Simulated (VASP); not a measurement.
# ZrO2: VASP by hand and through ASE, part 3 of 3

Do runs on ZrO2 driven from ASE scripts give what the hand-typed input gives? All runs use r2SCAN. Left out of this account: 1 further run (self-consistent run: it stopped with no message). The start is a cell from a database of measured crystal structures.

VASP 6.6.1; r2SCAN; plane waves and PAW (Zr_sv, O).

So far. Step 4 (Self-consistent run (r2SCAN, through ASE)): The energy equals that of the run typed by hand within 0.01 meV an atom. Step 5 (Full relaxation (r2SCAN, through ASE)): It ends with a largest force of 0.003 eV/Å and a pressure of -0.01 GPa.

## 6. Equation of state by an ASE loop (r2SCAN)

An ASE loop scales the volume and fits the energies, which gives the bulk modulus from energies alone.

File run.py:

```python
import numpy as np
from ase.calculators.vasp import Vasp
from ase.io import read
from ase.eos import EquationOfState
from ase.units import GPa

atoms = read('ZrO2.cif')

calc = Vasp(
    xc='r2scan',
    pp='PBE',
    prec='Accurate',
    encut=520,
    ediff=1e-06,
    nelm=100,
    ismear=-1,
    sigma=0.05,
    lreal=False,
    algo='Normal',
    lasph=True,
    nbands=30,
    lorbit=11,
    lwave=False,
    lcharg=False,
    kpar=4,
    isif=2,
    pp_version='64',
    setups={'Zr': '_sv', 'O': ''},
    kpts=(7, 7, 5),
    gamma=True,
    txt='vasp.out',
)
atoms.calc = calc

cell, volumes, energies = atoms.get_cell(), [], []
for x in [0.94, 0.96, 0.98, 1.0, 1.02, 1.04, 1.06]:
    atoms.set_cell(cell * x ** (1 / 3), scale_atoms=True)
    volumes.append(atoms.get_volume())
    energies.append(atoms.get_potential_energy())
    print(f"{x:.2f}  V = {volumes[-1]:.4f} A^3  E = {energies[-1]:.6f} eV")
v0, e0, b0 = EquationOfState(volumes, energies, eos="birchmurnaghan").fit()
print(f"V0 = {v0:.4f} A^3  E0 = {e0:.6f} eV  B0 = {b0 / GPa:.2f} GPa")
```

File ZrO2.cif:

```cif
data_ZrO2
_cell_length_a 3.59610000
_cell_length_b 3.59610000
_cell_length_c 5.17700000
_cell_angle_alpha 90.00000000
_cell_angle_beta 90.00000000
_cell_angle_gamma 90.00000000
_space_group_name_H-M_alt 'P1'
_space_group_name_Hall 'P 1'
_space_group_IT_number 1
loop_
_space_group_symop_operation_xyz
'x,y,z'
loop_
_atom_site_label
_atom_site_type_symbol
_atom_site_symmetry_multiplicity
_atom_site_Wyckoff_symbol
_atom_site_fract_x
_atom_site_fract_y
_atom_site_fract_z
_atom_site_occupancy
Zr1 Zr 1 a 0.0000000000 0.0000000000 0.0000000000 1
Zr2 Zr 1 a 0.5000000000 0.5000000000 0.5000000000 1
O1 O 1 a 0.0000000000 0.5000000000 0.2030000000 1
O2 O 1 a 0.0000000000 0.5000000000 0.7030000000 1
O3 O 1 a 0.5000000000 0.0000000000 0.2970000000 1
O4 O 1 a 0.5000000000 0.0000000000 0.7970000000 1
```

PAW data sets: Zr_sv and O (PBE family, release 64).

Launch:

```bash
export ASE_VASP_COMMAND="mpirun -np 4 vasp_std"
python run.py
```

The log of the run:

```text
0.94  V = 62.9317 A^3  E = -91.604065 eV
0.96  V = 64.2707 A^3  E = -91.745689 eV
0.98  V = 65.6097 A^3  E = -91.834125 eV
1.00  V = 66.9486 A^3  E = -91.874429 eV
1.02  V = 68.2876 A^3  E = -91.871556 eV
1.04  V = 69.6266 A^3  E = -91.829452 eV
1.06  V = 70.9655 A^3  E = -91.752099 eV
V0 = 67.5168 A^3  E0 = -91.878256 eV  B0 = 250.05 GPa
```

Wall time 17 min (4 MPI ranks of AMD EPYC 7R43, shared host); peak memory 0.68 GiB; 65 min of CPU time.

The INCAR that ASE wrote:

```
ENCUT = 520.000000
SIGMA = 0.050000
EDIFF = 1.00e-06
ALGO = Normal
METAGGA = R2SCAN
PREC = Accurate
ISIF = 2
ISMEAR = -1
KPAR = 4
LORBIT = 11
NBANDS = 30
NELM = 100
LASPH = .TRUE.
LCHARG = .FALSE.
LWAVE = .FALSE.
LREAL = .FALSE.
```

The KPOINTS that ASE wrote:

```
KPOINTS created by Atomic Simulation Environment
0
Gamma
7 7 5
0 0 0
```

VASP's own log, vasp.out (the last of its runs):

```text
[banner, memory and clock lines left out]
running    4 mpi-ranks, on    1 nodes
 distrk:  each k-point on    1 cores,    4 groups
 distr:  one band on    1 cores,    1 groups

 POSCAR found type information on POSCAR ZrO
 POSCAR found :  2 types and       6 ions
 [... a notice as in an earlier step ...]

 LDA part: xc-table for (None), standard interpolation
 POSCAR, INCAR and KPOINTS ok, starting setup
 FFT: planning ... GRIDC
 FFT: planning ... GRID_SOFT
 FFT: planning ... GRID
 WAVECAR not read
 WARNING: random wavefunctions but no delay for mixing, default for NELMDL
 entering main loop
       N       E                     dE             d eps       ncg     rms          rms(c)
DAV:   1     0.399937501756E+03    0.39994E+03   -0.28151E+04  1800   0.167E+03
DAV:   2    -0.915944855907E+02   -0.49153E+03   -0.47487E+03  2360   0.444E+02
DAV:   3    -0.121567527889E+03   -0.29973E+02   -0.29824E+02  2660   0.103E+02
DAV:   4    -0.123686095531E+03   -0.21186E+01   -0.21149E+01  2892   0.208E+01
DAV:   5    -0.123729941662E+03   -0.43846E-01   -0.43844E-01  2310   0.247E+00    0.333E+01
DAV:   6    -0.912134403867E+02    0.32517E+02   -0.39993E+01  2172   0.462E+01    0.109E+01
DAV:   7    -0.916860155023E+02   -0.47258E+00   -0.38185E+00  2364   0.116E+01    0.509E+00
DAV:   8    -0.918824961256E+02   -0.19648E+00   -0.18795E+00  2054   0.798E+00    0.254E+00
DAV:   9    -0.917474709225E+02    0.13503E+00   -0.60987E-01  2592   0.427E+00    0.422E-01
DAV:  10    -0.917523097081E+02   -0.48388E-02   -0.49022E-02  2506   0.109E+00    0.301E-01
DAV:  11    -0.917526308143E+02   -0.32111E-03   -0.21993E-03  2440   0.380E-01    0.174E-01
DAV:  12    -0.917520983979E+02    0.53242E-03   -0.29798E-03  2174   0.266E-01    0.387E-02
DAV:  13    -0.917520982949E+02    0.10293E-06   -0.14983E-04  2572   0.713E-02    0.910E-03
DAV:  14    -0.917520990385E+02   -0.74359E-06   -0.42383E-06  2058   0.140E-02
   1 F= -.91752099E+02 E0= -.91752099E+02  d E =-.233888E-11
```

From OUTCAR (step 6):

```text
   ENCUT  =  520.0 eV  38.22 Ry    6.18 a.u.   6.82  6.82  9.81*2*pi/ulx,y,z

   NELECT =      48.0000    total number of electrons

 E-fermi :   6.7924

 k-point     1 :       0.0000    0.0000    0.0000
  band No.  band energies     occupation
    ...
     20       4.2719      2.00000
     21       5.0580      2.00000
     22       5.4022      2.00000
     23       5.4388      2.00000
     24       5.4388      2.00000
     25       9.8625      0.00000
     26      10.3056      0.00000
     27      10.8613      0.00000
     28      10.9879      0.00000
     29      12.2112      0.00000
    ...

  Total       -5.3991410     -5.3991410     -4.3924744      0.0000000      0.0000000      0.0000000
  in kB     -121.8955087   -121.8955087    -99.1681638      0.0000000      0.0000000      0.0000000
  external PRESSURE =    -114.3197270 kB  Pullay stress =       0.0000000 kB

 POSITION                                       TOTAL-FORCE (eV/Angst)
 -----------------------------------------------------------------------------------
      0.00000      0.00000      0.00000        -0.000000     -0.000000      0.000000
      1.83331      1.83331      2.63927         0.000000      0.000000      0.000000
      0.00000      1.83331      1.07154         0.000000     -0.000000     -0.302611
      0.00000      1.83331      3.71081        -0.000000     -0.000000     -0.302611
      1.83331      0.00000      1.56773        -0.000000     -0.000000      0.302611
      1.83331      0.00000      4.20699         0.000000     -0.000000      0.302611
 -----------------------------------------------------------------------------------
    total drift:                                0.000000      0.000000      0.000000

  FREE ENERGIE OF THE ION-ELECTRON SYSTEM (eV)
  ---------------------------------------------------
  free  energy   TOTEN  =       -91.7520990385 eV

  energy  without entropy=      -91.7520990385  energy(sigma->0) =      -91.75209904

[... 5 parts as in an earlier step ...]

[... 11 further parts left out ...]
```

Numbers from this step:

| Quantity | Value |
| --- | --- |
| bulk modulus | 250.1 GPa |
| equilibrium volume of the fit | 11.25 Å³/atom |

The fitted volume lies -0.53 % from the relaxed one.

## 7. BFGS in ASE (r2SCAN)

Here ASE drives the relaxation and calls VASP for forces and stress at each step.

File run.py:

```python
import numpy as np
from ase.calculators.vasp import Vasp
from ase import Atoms
from ase.optimize import BFGS
from ase.filters import FrechetCellFilter

atoms = Atoms(['Zr', 'Zr', 'O', 'O', 'O', 'O'],
              cell=[[3.5961, 0.0, 0.0], [0.0, 3.5961, 0.0], [0.0, 0.0, 5.177]],
              scaled_positions=[[0.0, 0.0, 0.0], [0.5, 0.5, 0.5], [0.0, 0.5, 0.203], [0.0, 0.5, 0.703], [0.5, 0.0, 0.297], [0.5, 0.0, 0.797]],
              pbc=True)

calc = Vasp(
    xc='r2scan',
    pp='PBE',
    prec='Accurate',
    encut=520,
    ediff=1e-06,
    nelm=100,
    ismear=-1,
    sigma=0.05,
    lreal=False,
    algo='Normal',
    lasph=True,
    nbands=30,
    lorbit=11,
    lwave=False,
    lcharg=False,
    kpar=4,
    isif=2,
    pp_version='64',
    setups={'Zr': '_sv', 'O': ''},
    kpts=(7, 7, 5),
    gamma=True,
    txt='vasp.out',
)
atoms.calc = calc

BFGS(FrechetCellFilter(atoms)).run(fmax=0.02, steps=30)
print("cell (A, degrees):", np.round(atoms.cell.cellpar(), 4))
print("volume (A^3):", round(atoms.get_volume(), 4))
print("energy (eV):", round(atoms.get_potential_energy(), 6))
print("Fermi level (eV):", round(calc.get_fermi_level(), 4))
print("forces (eV/A):")
print(np.round(atoms.get_forces(), 4))
print("stress (GPa, Voigt, tension positive):", np.round(atoms.get_stress() * 160.21766, 3))
```

The log of the run:

```text
Step     Time          Energy          fmax
BFGS:    0 --:--:--      -91.874429        0.177513
BFGS:    1 --:--:--      -91.875381        0.162395
BFGS:    2 --:--:--      -91.881140        0.066718
BFGS:    3 --:--:--      -91.881577        0.063892
BFGS:    4 --:--:--      -91.884203        0.062698
BFGS:    5 --:--:--      -91.884529        0.036199
BFGS:    6 --:--:--      -91.884499        0.022879
BFGS:    7 --:--:--      -91.884501        0.023363
BFGS:    8 --:--:--      -91.884490        0.016802
cell (A, degrees): [ 3.6035  3.6035  5.2227 90.     90.     90.    ]
volume (A^3): 67.8182
energy (eV): -91.88449
Fermi level (eV): 7.1224
forces (eV/A):
[[ 0.     -0.      0.    ]
 [ 0.     -0.      0.    ]
 [ 0.     -0.      0.0034]
 [ 0.     -0.      0.0034]
 [ 0.      0.     -0.0034]
 [ 0.      0.     -0.0034]]
stress (GPa, Voigt, tension positive): [-0.031 -0.031 -0.238  0.    -0.    -0.   ]
```

Wall time 20 min (4 MPI ranks); peak memory 0.67 GiB; 78 min of CPU time.

The INCAR that ASE wrote:

```
ENCUT = 520.000000
SIGMA = 0.050000
EDIFF = 1.00e-06
ALGO = Normal
METAGGA = R2SCAN
PREC = Accurate
ISIF = 2
ISMEAR = -1
KPAR = 4
LORBIT = 11
NBANDS = 30
NELM = 100
LASPH = .TRUE.
LCHARG = .FALSE.
LWAVE = .FALSE.
LREAL = .FALSE.
```

The KPOINTS that ASE wrote:

```
KPOINTS created by Atomic Simulation Environment
0
Gamma
7 7 5
0 0 0
```

vasp.out (the last of its runs):

```text
[... set-up lines as in an earlier step ...]
 entering main loop
       N       E                     dE             d eps       ncg     rms          rms(c)
DAV:   1     0.406223756541E+03    0.40622E+03   -0.28175E+04  1800   0.167E+03
DAV:   2    -0.918887909250E+02   -0.49811E+03   -0.48081E+03  2372   0.453E+02
DAV:   3    -0.121472364374E+03   -0.29584E+02   -0.29446E+02  2696   0.103E+02
DAV:   4    -0.123496568313E+03   -0.20242E+01   -0.20207E+01  2830   0.205E+01
DAV:   5    -0.123532961355E+03   -0.36393E-01   -0.36390E-01  2352   0.251E+00    0.375E+01
DAV:   6    -0.913470686142E+02    0.32186E+02   -0.38209E+01  2170   0.467E+01    0.127E+01
DAV:   7    -0.918295042639E+02   -0.48244E+00   -0.40705E+00  2376   0.121E+01    0.564E+00
DAV:   8    -0.920493762796E+02   -0.21987E+00   -0.21809E+00  2028   0.869E+00    0.286E+00
DAV:   9    -0.918819284679E+02    0.16745E+00   -0.71031E-01  2532   0.478E+00    0.404E-01
DAV:  10    -0.918841708763E+02   -0.22424E-02   -0.46411E-02  2522   0.109E+00    0.265E-01
DAV:  11    -0.918850050437E+02   -0.83417E-03   -0.25675E-03  2350   0.409E-01    0.178E-01
DAV:  12    -0.918844990550E+02    0.50599E-03   -0.21139E-03  2114   0.238E-01    0.336E-02
DAV:  13    -0.918844896716E+02    0.93834E-05   -0.14082E-04  2388   0.672E-02    0.737E-03
DAV:  14    -0.918844906931E+02   -0.10215E-05   -0.51684E-06  2256   0.147E-02    0.709E-03
DAV:  15    -0.918844901773E+02    0.51580E-06   -0.24125E-06  1730   0.106E-02
   1 F= -.91884490E+02 E0= -.91884490E+02  d E =-.174964E-10
```

From OUTCAR (step 7):

```text
   ENCUT  =  520.0 eV  38.22 Ry    6.18 a.u.   6.70  6.70  9.71*2*pi/ulx,y,z

   NELECT =      48.0000    total number of electrons

 E-fermi :   7.1224

 k-point     1 :       0.0000    0.0000    0.0000
  band No.  band energies     occupation
    ...
     20       4.6398      2.00000
     21       5.2714      2.00000
     22       5.8122      2.00000
     23       5.8490      2.00000
     24       5.8490      2.00000
     25      10.5306      0.00000
     26      11.0311      0.00000
     27      11.7297      0.00000
     28      11.7800      0.00000
     29      13.1480      0.00000
    ...

  Total        0.0132457      0.0132457      0.1008137      0.0000000     -0.0000000      0.0000000
  in kB        0.3129243      0.3129243      2.3816838      0.0000000     -0.0000000      0.0000000
  external PRESSURE =       1.0025108 kB  Pullay stress =       0.0000000 kB

 POSITION                                       TOTAL-FORCE (eV/Angst)
 -----------------------------------------------------------------------------------
      0.00000      0.00000      0.00000         0.000000     -0.000000      0.000000
      1.80175      1.80175      2.61135         0.000000     -0.000000      0.000000
      0.00000      1.80175      1.03245         0.000000     -0.000000      0.003440
      0.00000      1.80175      3.64380         0.000000     -0.000000      0.003440
      1.80175     -0.00000      1.57890         0.000000      0.000000     -0.003440
      1.80175     -0.00000      4.19025         0.000000      0.000000     -0.003440
 -----------------------------------------------------------------------------------
    total drift:                                0.000000      0.000000      0.000000

  FREE ENERGIE OF THE ION-ELECTRON SYSTEM (eV)
  ---------------------------------------------------
  free  energy   TOTEN  =       -91.8844901773 eV

  energy  without entropy=      -91.8844901773  energy(sigma->0) =      -91.88449018

[... 4 parts as in an earlier step ...]

[... 12 further parts left out ...]
```

This step gave:

* optimizer steps: 8
* volume after bfgs: 11.30 Å³/atom

## 8. Side by side

| run | atoms | mesh | energy (eV/atom) | pressure (GPa) |
| --- | --- | --- | --- | --- |
| INCAR by hand | 6 | 7×7×5 | -15.31240 | 1.894 |
| ASE, structure read from an extended xyz file | 6 | 7×7×5 | -15.31240 | 1.898 |
| ASE, structure read from a CIF with its space group | 6 | 7×7×5 | -15.31240 | 1.898 |

## 9. Results

```
energy, INCAR by hand                                       : -15.31240 eV/atom
energy, ASE, structure read from an extended xyz file       : -15.31240 eV/atom
energy, ASE, structure read from a CIF with its space group : -15.31240 eV/atom
volume from VASP's own relaxation                           : 11.31 Å³/atom
volume from the fit of the ASE volume loop                  : 11.25 Å³/atom
volume from BFGS in ASE                                     : 11.30 Å³/atom
```

In words: With the structure read from an extended xyz file, ASE's run reproduces the energy of the run typed by hand. With the structure read from a CIF with its space group, ASE's run reproduces the energy of the run typed by hand. The routes to the equilibrium volume agree within 0.53 %. VASP's relaxation keeps the plane waves of its start, while ASE starts VASP afresh at each cell, and a loop at fixed shape can't relax anything but the volume.

[Lines on the potential files, build, host, timing and source positions are cut from VASP's logs without a mark.]

[Logs are printed without paths, hosts, clocks, repeated set-up lines and the standing remarks that a program may print on its own settings, such as how far it seeks lower states.]

[Hosts, paths, dates, database ids (printed as entryN), source tags and the programs' standing remarks are cut or masked in the printed files.]

[A measured line is paired with the nearest computed mode of its activity, which favours agreement.]

[In band tables of VASP the shares of atoms and orbitals are scaled to a sum of 1 inside the atoms' spheres.]
